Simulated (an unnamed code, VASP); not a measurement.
**InAs: VASP beside the unnamed code**

Aim: how closely do two programs agree when they are given the same cell, functional and k mesh? The cell is taken from a series of runs on this material, whose earlier steps may have relaxed, scaled, displaced or heated it; both programs get it as it stands.

Calculated with the unnamed code; plane waves, with VASP 6.6.1 beside it; PBEsol with D3(BJ).

## 1. Set-up

The structure is cubic, space group F-43m (No. 216). Conventional cell: a = 6.036 Å, b = 6.036 Å, c = 6.036 Å, α = 90.00°, β = 90.00°, γ = 90.00°. Nearest to In lie 4 As at 2.61 Å. Nearest to As lie 4 In at 2.61 Å. Farther neighbours are not listed.

## 2. VASP: relaxation of cell and atoms, PBEsol with D3(BJ)

The relaxed volume is the usual yardstick between codes: in a stiff, nearly cubic crystal its relative difference is about their pressure difference at one cell divided by the bulk modulus.

Lines of VASP's logs that name or quote its potential files are left out.

The input, INCAR:

```
SYSTEM = InAs
PREC = Accurate
ENCUT = 500
EDIFF = 1E-07
NELM = 120
ISMEAR = 0
SIGMA = 0.1
LREAL = .FALSE.
ALGO = Normal
GGA = PS
IVDW = 12
NBANDS = 15
LORBIT = 11
LWAVE = .FALSE.
LCHARG = .FALSE.
ISIF = 3
IBRION = 2
NSW = 80
EDIFFG = -0.005
LASPH = .TRUE.
GGA_COMPAT = .FALSE.
NELMIN = 4
```

The input, POSCAR:

```
InAs
1.0
    0.0000000000      3.0180000000      3.0180000000
    3.0180000000      0.0000000000      3.0180000000
    3.0180000000      3.0180000000      0.0000000000
In As
1 1
Direct
    0.0000000000      0.0000000000      0.0000000000
    0.2500000000      0.2500000000      0.2500000000
```

The input, KPOINTS:

```
Automatic mesh
0
Gamma
10 10 10
0 0 0
```

Potentials, in the order of the species: In_d and As (PBE family, release 64).

On the command line:

```bash
> mpirun -np 1 vasp_std
```

Numbers of over 12 decimals in the logs are rounded to 6 here.

Log:

```text
[banner, memory and clock lines left out]
running    1 mpi-ranks, on    1 nodes
 distrk:  each k-point on    1 cores,    1 groups
 distr:  one band on    1 cores,    1 groups

 POSCAR found type information on POSCAR InAs
 POSCAR found :  2 types and       2 ions
|                                                                             |
|               ----> ADVICE to this user running VASP <----                  |
|                                                                             |
|     You enforced a specific xc type in the INCAR file but a different       |
|     [... a line on the potential file left out ...]
|     I HOPE YOU KNOW WHAT YOU ARE DOING!                                     |
|                                                                             |

 LDA part: xc-table for (Slater+PW92), standard interpolation
 POSCAR, INCAR and KPOINTS ok, starting setup
 FFT: planning ... GRIDC
 FFT: planning ... GRID_SOFT
 FFT: planning ... GRID
 WAVECAR not read
 entering main loop
       N       E                     dE             d eps       ncg     rms          rms(c)
DAV:   1     0.111302571386E+03    0.11130E+03   -0.81656E+03  1410   0.125E+03
DAV:   2    -0.111966008047E+01   -0.11242E+03   -0.10796E+03  1487   0.296E+02
DAV:   3    -0.858873764008E+01   -0.74691E+01   -0.74305E+01  1830   0.780E+01
DAV:   4    -0.877438845111E+01   -0.18565E+00   -0.18559E+00  1702   0.137E+01
DAV:   5    -0.878248637271E+01   -0.80979E-02   -0.80978E-02  2123   0.243E+00    0.451E+00
DAV:   6    -0.851636990064E+01    0.26612E+00   -0.40264E-01  2217   0.122E+01    0.247E+00
DAV:   7    -0.848360942916E+01    0.32760E-01   -0.11284E-01  1994   0.353E+00    0.689E-01
DAV:   8    -0.848203255165E+01    0.15769E-02   -0.13228E-02  1799   0.139E+00    0.208E-01
DAV:   9    -0.848225930259E+01   -0.22675E-03   -0.89529E-04  1683   0.274E-01    0.117E-01
DAV:  10    -0.848232984748E+01   -0.70545E-04   -0.13574E-04  2131   0.181E-01    0.689E-02
DAV:  11    -0.848234817497E+01   -0.18327E-04   -0.55916E-05  1613   0.114E-01    0.509E-02
DAV:  12    -0.848234800171E+01    0.17326E-06   -0.59527E-06  1712   0.303E-02    0.727E-03
DAV:  13    -0.848234807664E+01   -0.74932E-07   -0.12649E-06  1802   0.617E-03    0.318E-03
DAV:  14    -0.848234798382E+01    0.92819E-07   -0.66126E-08  1279   0.272E-03
   1 F= -.91170198E+01 E0= -.91169171E+01  d E =-.911702E+01
 curvature:   0.00 expect dE= 0.000E+00 dE for cont linesearch  0.000E+00
 trial: gam= 0.00000 g(F)=  0.143E-47 g(S)=  0.459E-03 ort = 0.000E+00 (trialstep = 0.100E+01)
 search vector abs. value=  0.459E-03
 bond charge predicted
       N       E                     dE             d eps       ncg     rms          rms(c)
DAV:   1    -0.848426644714E+01   -0.19184E-02   -0.12677E-01  1788   0.699E+00    0.478E-01
DAV:   2    -0.847961135006E+01    0.46551E-02   -0.91720E-03  1753   0.228E+00    0.168E-01
DAV:   3    -0.847884525688E+01    0.76609E-03   -0.21469E-03  1823   0.986E-01    0.987E-02
DAV:   4    -0.847884299581E+01    0.22611E-05   -0.10267E-04  1529   0.927E-02    0.717E-02
DAV:   5    -0.847883324164E+01    0.97542E-05   -0.11341E-05  1666   0.308E-02    0.296E-02
DAV:   6    -0.847883452978E+01   -0.12881E-05   -0.42808E-06  2227   0.233E-02    0.440E-03
DAV:   7    -0.847883405000E+01    0.47978E-06   -0.45367E-07  1747   0.110E-02    0.774E-04
DAV:   8    -0.847883406491E+01   -0.14908E-07   -0.62213E-08   852   0.565E-03
   2 F= -.91171418E+01 E0= -.91170399E+01  d E =-.121999E-03
 trial-energy change:   -0.000122  1 .order   -0.000113   -0.000459    0.000234
 step:   0.6802(harm=  0.6626)  dis= 0.00000  next Energy=    -9.117179 (dE=-0.159E-03)
 bond charge predicted
       N       E                     dE             d eps       ncg     rms          rms(c)
DAV:   1    -0.848059153619E+01   -0.17575E-02   -0.13045E-02  1788   0.226E+00    0.151E-01
DAV:   2    -0.848012109555E+01    0.47044E-03   -0.92748E-04  1753   0.715E-01    0.539E-02
DAV:   3    -0.848004036608E+01    0.80729E-04   -0.22460E-04  1802   0.318E-01    0.311E-02
DAV:   4    -0.848003933964E+01    0.10264E-05   -0.10731E-05  1564   0.302E-02    0.227E-02
DAV:   5    -0.848003637916E+01    0.29605E-05   -0.11434E-06  1644   0.973E-03    0.969E-03
DAV:   6    -0.848003535889E+01    0.10203E-05   -0.46340E-07  2206   0.745E-03    0.140E-03
DAV:   7    -0.848003550689E+01   -0.14799E-06   -0.41600E-08   803   0.374E-03    0.305E-04
DAV:   8    -0.848003550631E+01    0.58026E-09   -0.18587E-08   775   0.276E-03
   3 F= -.91171780E+01 E0= -.91170758E+01  d E =-.158155E-03
 curvature:  -0.33 expect dE=-0.101E-07 dE for cont linesearch -0.101E-07
 trial: gam= 0.00000 g(F)=  0.972E-48 g(S)=  0.306E-07 ort =-0.375E-05 (trialstep = 0.936E+00)
 search vector abs. value=  0.307E-07
 reached required accuracy - stopping structural energy minimisation
```

OUTCAR, selected parts (step 2):

```text
ion  position               nearest neighbor table
   1  0.000  0.000  0.000-   2 2.61   2 2.61   2 2.61   2 2.61
   2  0.250  0.250  0.250-   1 2.61   1 2.61   1 2.61   1 2.61

  LATTYP: Found a face centered cubic cell.
 ALAT       =     6.0360000000

 Subroutine GETGRP returns: Found 24 space group operations
 (whereof 24 operations were pure point group operations)

The static configuration has the point symmetry T_d .

 Found     47 irreducible k-points:

   k-points           NKPTS =     47   k-points in BZ     NKDIM =     47   number of bands    NBANDS=     15

   dimension x,y,z NGX =    32 NGY =   32 NGZ =   32
   dimension x,y,z NGXF=    64 NGYF=   64 NGZF=   64

   ENCUT  =  500.0 eV  36.75 Ry    6.06 a.u.   7.78  7.78  7.78*2*pi/ulx,y,z

   NELECT =      18.0000    total number of electrons

 k-points in reciprocal lattice and weights: Automatic mesh
   0.00000000  0.00000000  0.00000000       0.001
   0.10000000  0.00000000  0.00000000       0.008
   0.20000000  0.00000000  0.00000000       0.008
   0.30000000  0.00000000  0.00000000       0.008
   0.40000000  0.00000000  0.00000000       0.008
   0.50000000  0.00000000  0.00000000       0.004
   0.10000000  0.10000000  0.00000000       0.006
   0.20000000  0.10000000  0.00000000       0.024
   0.30000000  0.10000000  0.00000000       0.024
[...]
-0.30000000  0.40000000  0.20000000       0.024
  -0.30000000  0.50000000  0.20000000       0.012

 Edisp (eV)   -0.63831

 average (electrostatic) potential at core
       1 -96.3484       2 -49.4156

 E-fermi :   4.5092

 k-point     1 :       0.0000    0.0000    0.0000
  band No.  band energies     occupation
    ...
      6      -7.4834      2.00000
      7       4.2335      1.99990
      8       4.4686      1.43415
      9       4.4686      1.43415
     10       4.4686      1.43415
     11       8.3282      0.00000
     12       8.3282      0.00000
     13       8.3282      0.00000
     14      11.8273      0.00000
     15      14.1594      0.00000

 k-point     2 :       0.1000    0.0000    0.0000
  band No.  band energies     occupation
    ...
      5      -9.7523      2.00000
      6      -7.3764      2.00000
      7       2.9255      2.00000
      8       4.3362      1.98558
      9       4.3362      1.98558
     10       5.3957      0.00000
     11       8.3871      0.00000
     12       8.5215      0.00000
     13       8.5215      0.00000
     14      12.4368      0.00000
    ...

 k-point     3 :       0.2000    0.0000    0.0000
  band No.  band energies     occupation
    ...
      5      -9.7518      2.00000
      6      -7.0727      2.00000
      7       1.4286      2.00000
      8       4.0400      2.00000
      9       4.0400      2.00000
     10       5.7070      0.00000
     11       8.9063      0.00000
     12       8.9063      0.00000
     13       9.0273      0.00000
     14      12.8834      0.00000
    ...

 Edisp (eV)   -0.63714

  Total       0.00065     0.00065     0.00065     0.00000     0.00000     0.00000
  in kB       0.01903     0.01903     0.01903     0.00000     0.00000     0.00000
  external pressure =        0.02 kB  Pullay stress =        0.00 kB

  energy-cutoff  :      500.00
  volume of cell :       54.76
      direct lattice vectors                 reciprocal lattice vectors
    -0.000000000  3.014056091  3.014056091    -0.165889414  0.165889414  0.165889414
     3.014056091 -0.000000000  3.014056091     0.165889414 -0.165889414  0.165889414
     3.014056091  3.014056091  0.000000000     0.165889414  0.165889414 -0.165889414

 POSITION                                       TOTAL-FORCE (eV/Angst)
 -----------------------------------------------------------------------------------
      0.00000      0.00000      0.00000         0.000000      0.000000      0.000000
      1.50703      1.50703      1.50703        -0.000000     -0.000000     -0.000000
 -----------------------------------------------------------------------------------
    total drift:                               -0.000000     -0.000000     -0.000000

  FREE ENERGIE OF THE ION-ELECTRON SYSTEM (eV)
  ---------------------------------------------------
  free  energy   TOTEN  =        -9.1171779667 eV

  energy  without entropy=       -9.1169736889  energy(sigma->0) =       -9.11707583

 reached required accuracy - stopping structural energy minimisation

 total charge
# of ion       s       p       d       tot
------------------------------------------
    1        0.849   0.747   9.890  11.487
    2        1.222   1.568   0.023   2.813
--------------------------------------------------
tot          2.072   2.315   9.913  14.300

[... 3 further parts left out ...]
```

## 3. The unnamed code: relaxation of cell and atoms, PBEsol with D3(BJ)

The unnamed code runs on its default PAW (the set named soft_2) files.

The same cell, functional, mesh and smearing now go to the unnamed code.

The input, input.yaml:

```yaml
crystal:
  lattice:
    - [0.0, 3.018, 3.018]
    - [3.018, 0.0, 3.018]
    - [3.018, 3.018, 0.0]
  atoms:
    - { symbol: In, position: [0.0, 0.0, 0.0] }
    - { symbol: As, position: [0.25, 0.25, 0.25] }
kpoints:
  mp_grid: { grid: [10, 10, 10] }
hamiltonian:
  xc: pbesol
  dispersion: d3bj
scf:
  occupations: { method: gaussian, width: 0.1 }
output:
  forces: true
  stress: true
  eigenvalues: true
basis:
  ecutwfc: 420.0
relax:
  adjacent_minimum: "off"
  f_tol: 0.005
  max_steps: 60
  cell: { stress_tol: 0.03 }
```

On the command line:

```bash
> dft run input.yaml --threads 4 --pin off --max-ram 8192MiB --backend cpu --events-out ev --progress --plain --runs-dir out
```

Log:

```text
Engine: dft, aarch64-unknown-linux-gnu
Pseudopotentials: kind: paw
Pseudopotential: In, paw, valence charge 13, recommended cutoff 420 eV (normal), In.paw
Pseudopotential: As, paw, valence charge 15, recommended cutoff 420 eV (normal), As.paw
Functional definition: PBEsol
  exchange = pbesol_x
  correlation = pbesol_c
Crystal: 2 atoms, lattice volume = 54.978 Å³
Basis set: ecut = 420 eV, 1067 PW (Γ), exchange–correlation on 60×60×60 points (8 copies of the dense FFT grid, shifted against one another)
Bands: 18, of which v1, the nominal top of the filled ones, is band 14 counted from 1 (13 counted from 0)
Symmetry: 24 space group operations
Space group: F-43m (ITA 216), of the structure as read, at distance tolerance 3.8e-5 Å
k-points: 47 of 1000 (time reversal used)
Non-local potential: In, projectors of the file, l = 0: 2, l = 1: 2, l = 2: 2, l = 3: 2
Non-local potential: As, projectors of the file, l = 0: 2, l = 1: 2, l = 2: 3, l = 3: 1
PAW form: soft (Blöchl's): semilocal exchange-correlation on the pseudo side does not see the compensation charge
PAW frozen core: In, regenerated for the run's functional, and the local potential with it (the file was generated under x = pbe(κ = 0.804, μ = 0.219515), c = pbe(β = 0.066725))
PAW frozen core: As, regenerated for the run's functional, and the local potential with it (the file was generated under x = pbe(κ = 0.804, μ = 0.219515), c = pbe(β = 0.066725))
PAW one-centre angular grid: In, 590 points (default); XC on 64 Gauss nodes
PAW one-centre angular grid: As, 590 points (default); XC on 64 Gauss nodes
Initial density: superposition of atomic densities (neutral atoms: chi_scale 0, normalization atom), corrected by the library's trained network
Initial wavefunctions: pseudopotential atomic-orbital guess
Functional: x = pbesol(κ = 0.804, μ = 0.123457), c = pbesol(β = 0.046)
SCF iter   1: F=—  HF=-10339.463570 eV  |F-HF|=—  |Δ(HF+E_count)|=         —  Δρ=4.43e-3  dr2=1.83e-2  ethr=1.77e-3  ⟨swp⟩=5.6  Hψ=4090  notcnv=0
preconditioner: auto → none  [insulator: Δε(μ)=0.838 eV  Ē_g=14.651 eV  σ=0.100 eV  W_gap=0.71  n_scr=14 (ndim 8)  ℏωp=21.2 eV  f_vac=0.106  D(μ)=0.04/eV (n_scr^D=0)  ε∞_Penn≈3.1]
SCF iter   2: F=—  HF=-10339.456450 eV  |F-HF|=—  |Δ(HF+E_count)|=   7.12e-3  Δρ=1.47e-3  dr2=9.92e-4  ethr=6.55e-5  ⟨swp⟩=2.1  Hψ=1606  notcnv=0
SCF iter   3: F=—  HF=-10339.456283 eV  |F-HF|=—  |Δ(HF+E_count)|=   1.67e-4  Δρ=4.87e-4  dr2=1.34e-4  ethr=3.54e-6  ⟨swp⟩=2.0  Hψ=1505  notcnv=0
SCF iter   4: F=—  HF=-10339.456310 eV  |F-HF|=—  |Δ(HF+E_count)|=   2.72e-5  Δρ=2.03e-4  dr2=1.40e-5  ethr=4.80e-7  ⟨swp⟩=2.0  Hψ=1015  notcnv=0
SCF iter   5: F=—  HF=-10339.456321 eV  |F-HF|=—  |Δ(HF+E_count)|=   1.13e-5  Δρ=1.49e-5  dr2=8.00e-8  ethr=4.99e-8  ⟨swp⟩=2.0  Hψ=999  notcnv=0
SCF iter   6: F=-10339.456321 eV  HF=-10339.456321 eV  |F-HF|=3.80e-9  |Δ(HF+E_count)|=   4.88e-8  Δρ=2.69e-6  dr2=2.87e-9  ethr=2.86e-10  ⟨swp⟩=3.0  Hψ=3052  notcnv=0
SCF 1 converged in 6 iterations: F = -10339.456321 eV  dr2 = 2.87e-9
  greatest PAW one-centre occupation: 0.999 electrons in one spin orbital (limit 2), on the As atom at site 1 (counted from 0), in its partial waves of l = 2
relax step   1: F+E_penalty+E_count = -10339.45632146 eV  Δ(F+E_penalty+E_count) = +0.000e0 eV  max|allowed force component| = 1.307e-16 eV/Å  Δτ_max = 0.0000 Å  P = -0.335 GPa  Ω = 54.978 Å³  (6 SCF iters, dr2 threshold 1.00e-7 eV, accepted)
[...]
relax step   2: F+E_penalty+E_count = -10339.45668376 eV  Δ(F+E_penalty+E_count) = -3.623e-4 eV  max|allowed force component| = 1.532e-17 eV/Å  Δτ_max = 0.0000 Å  P = +0.122 GPa  Ω = 54.563 Å³  energy of the carried Pulay correction = +8.122e-5 eV  (4 SCF iters, dr2 threshold 2.00e-7 eV, accepted)
[...]
relax step   3: F+E_penalty+E_count = -10339.45670320 eV  Δ(F+E_penalty+E_count) = -1.945e-5 eV  max|allowed force component| = 4.019e-17 eV/Å  Δτ_max = 0.0000 Å  P = -0.002 GPa  Ω = 54.673 Å³  energy of the carried Pulay correction = +5.965e-5 eV  (4 SCF iters, dr2 threshold 3.70e-8 eV, accepted)
[...]
relax step   4: F+E_penalty+E_count = -10339.45663638 eV  Δ(F+E_penalty+E_count) = +6.682e-5 eV  max|allowed force component| = 2.573e-17 eV/Å  Δτ_max = 0.0000 Å  P = -0.001 GPa  Ω = 54.673 Å³  stress off target by 1.41e-3 GPa  SCF on the basis re-selected at this cell (its energy is not comparable with the rows above)  (5 SCF iters)
basis re-selected at this cell: Δ(F+E_penalty+E_count) = +6.682e-5 eV, ΔP = +0.000 GPa vs the last step (what re-selecting the basis moved, of the pressure what is left beyond the Pulay correction that the steps carried, after the strain that the cell walked since its last selection, with what the two solves' SCF thresholds leave and, on support functions, any second-order correction that the steps lacked; it is no m [...]
SCF converged after 5 iterations
Free energy (F): -10339.456636 eV
Harris-Foulkes:  -10339.456636 eV  (|F-HF|=0.00e0)
Internal energy: -10339.456432 eV  (E = F + TS)
E sigma→0 (E₀):  -10339.456534 eV
Entropy (-TS):   -0.000204 eV (-0.102 meV/atom)
Fermi energy:    7.897871 eV
--- Per-component energies (eV) ---
  E_band       = -312.184942
  E_kinetic    = 347.606998
  E_local      = -3262.906372  (includes V_loc(G=0)·N_el)
  E_nonlocal   = -299.735733
  E_hartree    = 1577.483781
  E_xc         = -292.267383
  E_vxc        = -179.325738  (∫ρ·V_xc dr)
  E_paw        = -5877.708576  (= ΣΔE_a)
  E_vpaw       = -72.791687  (= ΣTr[D̂ρ^β])
  E_aug_tail   = 0.000034  (compensation charges beyond the density's cutoff)
  E_ewald      = -2532.493144
  E_disp       = -0.638369  (pairwise vdW)
  E_core_change = 1.202331  (= ΣΔE_core)
  E_smearing   = -0.000204  (= −TS)
  E_closure    = 0.000000  (closes the sum)
  Σ components = -10339.456636   (vs F -10339.456636, Δ=0.00e0)
--- Forces (eV/Å), atoms counted from 1 ---
  atom   1  In     0.00000000    -0.00000000    -0.00000000
  atom   2  As    -0.00000000     0.00000000     0.00000000
  max |Σ_I F_I| component: 4.11e-17 eV/Å
--- Stress (GPa, compression-positive) ---
       -0.001412       0.000000       0.000000
        0.000000      -0.001412       0.000000
        0.000000       0.000000      -0.001412
  P = ⅓ Tr σ = -0.0014 GPa (-0.014 kbar)
--- Band table (eV; the first three rows and the last of 47) ---
  k-point 0: bands = [... 10 lower, -4.1079, 7.6240, 7.8572, 7.8572, 7.8572, 11.7300, 11.7300, 11.7300]
  k-point 1: bands = [... 10 lower, -4.0006, 6.3149, 7.7250, 7.7250, 8.7865, 11.7874, 11.9234, 11.9234]
  k-point 2: bands = [... 10 lower, -3.6964, 4.8180, 7.4290, 7.4290, 9.1005, 12.3084, 12.3084, 12.4247]
  k-point 46: bands = [... 10 lower, -1.9846, 2.0685, 4.8845, 4.9519, 11.4161, 11.7106, 13.5612, 14.2741]
--- Relaxed structure (3 steps of the walk, 3 accepted, 1 SCFs on fresh bases) ---
  F+E_penalty+E_count = -10339.45663638 eV   max|allowed force component| = 2.573e-17 eV/Å   (the final SCF, on the basis selected at the relaxed cell)
  cell:  # Å, volume = 54.6727 Å³
    - [0, 3.012406, 3.012406]
    - [3.012406, 0, 3.012406]
    - [3.012406, 3.012406, 0]
  atoms:
    - { symbol: In, position: [0, 0, 0] }
    - { symbol: As, position: [0.250000, 0.250000, 0.250000] }
```

Wall time 5 s (4 threads of Arm Neoverse V1, shared host); peak memory 0.42 GiB.

In the SCF lines HF is the Harris–Foulkes energy and dr2 the Hartree energy of the density residual, in eV; the loop may stop once dr2 is under the threshold and the program's other checks hold. Hψ counts applications of the Hamiltonian.

## 4. Differences

Known differences besides the potentials themselves: the data sets hold 28 valence electrons in the unnamed code (on its default PAW (the set named soft_2) files) and 18 in VASP; the cutoff is 420 eV in the unnamed code and 500 eV in VASP; the unnamed code makes its cores anew for this functional, VASP keeps those of its PBE data sets; the unnamed code adds a Pulay correction to the stress that steers its cell, VASP none. Total energies have different zeros and are not compared.

Compared:

```
                                         quantity  unnamed  VASP  difference
                                      volume (Å³)   54.67  54.76     -0.16 %
edge a after relaxation, in the typed setting (Å)   4.260  4.263     -0.05 %
```

## 5. What came out

```yaml
difference_in_volume_relaxation_of_cell_and_atoms_pbesol_with_d3_bj: -0.16 %
```

In words: The difference in volume is -0.16 % (relaxation of cell and atoms, PBEsol with D3(BJ)), within the 1.2 % picked in this series as the mark of a large difference, as far as the stopping tolerances let one tell. The data sets hold unlike numbers of valence electrons (28 in the unnamed code and 18 in VASP), so part of the differences may come from the potentials. Such differences can come from data sets, numerical settings and the points named under the comparisons, not from the functional's error against experiment.

[Lines on the potential files, build, host, timing and source positions are cut from VASP's logs without a mark.]

[Logs are printed without paths, hosts, clocks, repeated set-up lines and the standing remarks that a program may print on its own settings, such as how far it seeks lower states.]

[Hosts, paths, dates, database ids (printed as entryN), source tags and the programs' standing remarks are cut or masked in the printed files.]

[VASP runs that did not converge can be left out without a line of their own.]
